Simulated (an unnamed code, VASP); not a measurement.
# BAs: VASP beside the unnamed code

One calculation is typed for both programs; each brings its own data sets. How far apart do they land? The cell is taken from a series of runs on this material, whose earlier steps may have relaxed, scaled, displaced or heated it; both programs get it as it stands.

Method: plane waves, with VASP 6.6.1 beside it; PBE, in the unnamed code.

### 1. The structure

Symmetry: I-4m2, No. 119, tetragonal system. Conventional cell: a = 3.389 Å, b = 3.389 Å, c = 4.906 Å, α = 90.00°, β = 90.00°, γ = 90.00°. Nearest to B lie 4 As at 2.09 Å. Nearest to As lie 4 B at 2.09 Å. Farther neighbours are not listed.

### 2. The unnamed code: zone-centre phonons, PBE

The unnamed code runs on its PAW soft_1 files.

Second derivatives magnify differences that forces hide, and they need a tight electronic threshold.

File input.yaml:

```yaml
crystal:
  lattice:
    - [0.0, 2.3961005191, 2.4527572916]
    - [2.3961005191, 0.0, 2.4527572916]
    - [2.3961005191, 2.3961005191, 0.0]
  atoms:
    - { symbol: B, position: [0.0, 0.0, 0.0] }
    - { symbol: As, position: [0.75, 0.75, 0.75] }
kpoints:
  mp_grid: { grid: [12, 12, 12] }
hamiltonian:
  xc: pbe
  pseudopotentials: { kind: paw, paw: { folder: soft_1 } }
scf:
  occupations: { method: fixed }
output:
  eigenvalues: true
phonons:
  method: dfpt
  dielectric: true
  rigid_motions: translations
```

Run with:

```bash
dft run input.yaml --threads 4 --pin off --max-ram 10240MiB --backend cpu --events-out ev --progress --plain --runs-dir out
```

Numbers of over 12 decimals in the logs are rounded to 6 here.

The program printed:

```text
Engine: dft, aarch64-unknown-linux-gnu
Pseudopotentials: kind: paw
Pseudopotential: B, paw, valence charge 3, recommended cutoff 420 eV (normal), soft_1/B.paw
Pseudopotential: As, paw, valence charge 15, recommended cutoff 420 eV (normal), soft_1/As.paw
Functional definition: PBE
  parameter kappa = 0.804
  parameter beta = 0.066725
  exchange = pbe_x(kappa = kappa, mu = beta*pi^2/3)
  correlation = pbe_c(beta = beta)
Crystal: 2 atoms, lattice volume = 28.164 Å³
Basis set: ecut = 420 eV, 537 PW (Γ), exchange–correlation on 48×48×48 points (8 copies of the dense FFT grid, shifted against one another)
Bands: 13, of which v1, the nominal top of the filled ones, is band 9 counted from 1 (8 counted from 0)
Symmetry: 8 space group operations
k-points: 868 of 1728 (irreducible under 1 space group operation, time reversal used)
Non-local potential: B, projectors of the file, l = 0: 2, l = 1: 2, l = 2: 1
Non-local potential: As, projectors of the file, l = 0: 2, l = 1: 2, l = 2: 3, l = 3: 1
PAW form: soft (Blöchl's): semilocal exchange-correlation on the pseudo side does not see the compensation charge
PAW one-centre angular grid: B, 110 points (default); XC on 64 Gauss nodes
PAW one-centre angular grid: As, 590 points (default); XC on 64 Gauss nodes
Initial density: superposition of atomic densities (chi_scale 0.1, normalization cell, long waves kept (reshape's long-wave potential 0.00 eV rms))
Initial wavefunctions: pseudopotential atomic-orbital guess
Functional: x = pbe(κ = 0.804, μ = 0.219515), c = pbe(β = 0.066725)
SCF iter   1: F=—  HF=-5012.682591 eV  |F-HF|=—  |Δ(HF+E_count)|=         —  Δρ=7.37e-2  dr2=2.00e0  ethr=3.10e-3  ⟨swp⟩=4.4  Hψ=57472  notcnv=0  defer=1110
preconditioner: auto → none  [insulator: Δε(μ)=1.557 eV  Ē_g=12.167 eV  n_scr=8 (ndim 8)  ℏωp=19.8 eV  f_vac=0.000  ε∞_Penn≈3.6]
SCF iter   2: F=—  HF=-5012.135776 eV  |F-HF|=—  |Δ(HF+E_count)|=   5.47e-1  Δρ=2.53e-2  dr2=1.60e-1  ethr=3.10e-3  ⟨swp⟩=2.5  Hψ=24630  notcnv=0  defer=1353
SCF iter   3: F=—  HF=-5012.104379 eV  |F-HF|=—  |Δ(HF+E_count)|=   3.14e-2  Δρ=1.11e-2  dr2=2.34e-2  ethr=8.88e-4  ⟨swp⟩=2.4  Hψ=17313  notcnv=0  defer=1664
SCF iter   4: F=—  HF=-5012.104024 eV  |F-HF|=—  |Δ(HF+E_count)|=   3.54e-4  Δρ=4.17e-3  dr2=3.79e-3  ethr=1.30e-4  ⟨swp⟩=2.9  Hψ=18508  notcnv=0  defer=1713
SCF iter   5: F=—  HF=-5012.103385 eV  |F-HF|=—  |Δ(HF+E_count)|=   6.39e-4  Δρ=8.62e-4  dr2=1.44e-4  ethr=2.11e-5  ⟨swp⟩=3.0  Hψ=20821  notcnv=0  defer=1735
SCF iter   6: F=—  HF=-5012.103408 eV  |F-HF|=—  |Δ(HF+E_count)|=   2.28e-5  Δρ=1.04e-4  dr2=1.91e-6  ethr=7.99e-7  ⟨swp⟩=3.0  Hψ=20366  notcnv=0  defer=1573
SCF iter   7: F=—  HF=-5012.103410 eV  |F-HF|=—  |Δ(HF+E_count)|=   2.06e-6  Δρ=7.70e-6  dr2=1.08e-8  ethr=1.06e-8  ⟨swp⟩=2.0  Hψ=14798  notcnv=0
SCF iter   8: F=—  HF=-5012.103410 eV  |F-HF|=—  |Δ(HF+E_count)|=   2.12e-8  Δρ=5.44e-7  dr2=6.87e-11  ethr=1.00e-12  ⟨swp⟩=7.0  Hψ=76304  notcnv=0
SCF iter   9: F=-5012.103410 eV  HF=-5012.103410 eV  |F-HF|=9.09e-13  |Δ(HF+E_count)|=  4.55e-11  Δρ=4.82e-8  dr2=5.76e-13  ethr=1.00e-12  ⟨swp⟩=6.0  Hψ=47503  notcnv=0
SCF 1 converged in 9 iterations: F = -5012.103410 eV  dr2 = 5.76e-13
  greatest PAW one-centre occupation: 0.999 electrons in one spin orbital (limit 2), on the As atom at site 1 (counted from 0), in its partial waves of l = 2
NSCF: frozen V_eff on 3 k-points
DFPT response loops at Γ: preconditioner auto → none (the input reference at scf.mixing.eps_inf says where Resta's filter doesn't serve); β = 0.50; Broyden in place of MSR1
── the response to a field inside a basis, on 12×12×12 k-points: an SCF that follows is theirs, and a resumed run solves both again ──
Bands: 10, of which v1, the nominal top of the filled ones, is band 9 counted from 1 (8 counted from 0)
k-points: 468 of 1728 (irreducible under 2 space group operations, time reversal used)
Initial density: handed on by an earlier stage of this run
Initial wavefunctions: pseudopotential atomic-orbital guess (no wavefunctions were taken with the density)
Eigensolver: Dense (468 Hₖ)
SCF iter   1: F=—  HF=-5012.103001 eV  |F-HF|=—  |Δ(HF+E_count)|=         —  Δρ=1.15e-4  dr2=9.04e-7  ethr=1.00e-1
preconditioner: auto → none  [insulator: Δε(μ)=1.195 eV  Ē_g=9.495 eV  n_scr=8 (ndim 8)  ℏωp=19.8 eV  f_vac=0.002  ε∞_Penn≈5.3]
SCF iter   2: F=—  HF=-5012.103002 eV  |F-HF|=—  |Δ(HF+E_count)|=   1.07e-6  Δρ=6.22e-5  dr2=3.00e-7  ethr=5.02e-9
SCF iter   3: F=-5012.103002 eV  HF=-5012.103002 eV  |F-HF|=1.91e-8  |Δ(HF+E_count)|=   4.60e-7  Δρ=1.22e-5  dr2=2.49e-8  ethr=1.67e-9
SCF 1 converged in 3 iterations: F = -5012.103002 eV  dr2 = 2.49e-8
DFPT response loops at Γ: mixed as the last ones told, above
SCF converged after 9 iterations
Free energy (F): -5012.103410 eV
Harris-Foulkes:  -5012.103410 eV  (|F-HF|=9.09e-13)
Internal energy: -5012.103410 eV  (E = F + TS)
E sigma→0 (E₀):  -5012.103410 eV
Fermi energy:    10.272706 eV
--- Per-component energies (eV) ---
  E_band       = -225.609282
  E_kinetic    = 145.468581
  E_local      = -1983.542895  (includes V_loc(G=0)·N_el)
  E_nonlocal   = -384.213418
  E_hartree    = 1112.439617
  E_xc         = -102.835998
  E_vxc        = -111.960676  (∫ρ·V_xc dr)
  E_paw        = -2092.416900  (= ΣΔE_a)
  E_vpaw       = -116.240083  (= ΣTr[D̂ρ^β])
  E_aug_tail   = -0.000002  (compensation charges beyond the density's cutoff)
  E_ewald      = -1707.002394
  E_smearing   = -0.000000  (= −TS)
  E_closure    = 0.000000  (closes the sum)
  Σ components = -5012.103410   (vs F -5012.103410, Δ=0.00e0)
--- Band table (eV; the first three rows and the last of 868) ---
  k-point 0: bands = [... 5 lower, -4.9086, 10.0446, 10.2727, 10.2727, 13.3892, 13.3892, 13.5389, 14.4455]
  k-point 1: bands = [... 5 lower, -4.7979, 9.1600, 9.9171, 10.0666, 13.4944, 13.6710, 13.7887, 15.1416]
  k-point 2: bands = [... 5 lower, -4.4698, 7.2911, 9.4503, 9.6318, 13.3256, 14.2706, 14.3355, 16.5515]
  k-point 867: bands = [... 5 lower, -2.1581, 1.6559, 8.2967, 8.5694, 12.6664, 14.8911, 15.0418, 19.0154]
--- Phonons (Γ-DFPT): 4 representative perturbations + reference, on 868 of 1728 k-points (Σ response iterations 12) ---
  k mesh reduced under 1 symmetry operation, with k and −k counted as one. Each operation leaves every solved perturbation unchanged. A smaller set is not considered because the run solves the response to a homogeneous field
  ASR residual: 4.151e-5 → 0.000e0 eV/Å²; symmetrization residual: 4.504e-6 eV/Å²
  ASR residual per site (eV/Å²): 4.15e-5 1.01e-5
  Γ frequencies (cm⁻¹): 0.00 0.00 0.00 666.52 668.97 668.97
  ε∞ (high-frequency dielectric tensor):
        9.794714     0.000000     0.000000
        0.000000     9.794714     0.000000
        0.000000     0.000000    10.210767
  ε⁰ (static dielectric tensor: ions relaxed, cell fixed):
        9.865994     0.000000     0.000000
        0.000000     9.865994     0.000000
        0.000000     0.000000    10.269550
  ε⁰ − ε∞ (ionic part):
        0.071280    -0.000000     0.000000
       -0.000000     0.071280     0.000000
        0.000000     0.000000     0.058783
  softest optical mode at Γ: 666.52 cm⁻¹; the repairs (sum rule, projections) moved no ω² at Γ by more than (1.31 cm⁻¹)²
  Born effective charges Z* (e; rows j = field, columns β = displacement):
    site 0:
        -0.41531    0.00000    0.00000
         0.00000   -0.41531   -0.00000
        -0.00000   -0.00000   -0.37577
    site 1:
         0.41531   -0.00000   -0.00000
         0.00000    0.41531    0.00000
         0.00000    0.00000    0.37577
  Z* charge neutrality: 5.191e-4 e pre-enforcement
  solved inside a basis spanned on kpoints, on 12×12×12 k-points, its susceptibility summed on 16×16×16: ε∞ is read to err by 2.9e-2, Z* by 1.6e-2 e (field_mesh: kpoints solves on kpoints); Z* is corrected for what the basis lacks
  optical modes at Γ without the LO–TO term, one row a degenerate level:
      ω (cm⁻¹)  modes    IR ((D/Å)²/amu)
        666.52      1             0.3448
        668.97      2             0.8425
  optical modes at Γ + LO–TO along q̂ = [1.0000, 0.0000, 0.0000]:
      ω (cm⁻¹)  modes    IR ((D/Å)²/amu)
        666.52      1             0.3448
        668.97      1             0.4212
        671.40      1             0.4212
  optical modes at Γ + LO–TO along q̂ = [0.0000, 1.0000, 0.0000]:
      ω (cm⁻¹)  modes    IR ((D/Å)²/amu)
        666.52      1             0.3448
        668.97      1             0.4212
        671.40      1             0.4212
  optical modes at Γ + LO–TO along q̂ = [0.0000, 0.0000, 1.0000]:
      ω (cm⁻¹)  modes    IR ((D/Å)²/amu)
        668.43      1             0.3448
        668.97      2             0.8425
```

The job ended after 64 s (4 threads of Arm Neoverse V2, shared host; peak memory 1.4 GiB).

(Continued in part 2 of 2.)

[Lines on the potential files, build, host, timing and source positions are cut from VASP's logs without a mark.]

[Logs are printed without paths, hosts, clocks, repeated set-up lines and the standing remarks that a program may print on its own settings, such as how far it seeks lower states.]

[Hosts, paths, dates, database ids (printed as entryN), source tags and the programs' standing remarks are cut or masked in the printed files.]

[VASP runs that did not converge can be left out without a line of their own.]
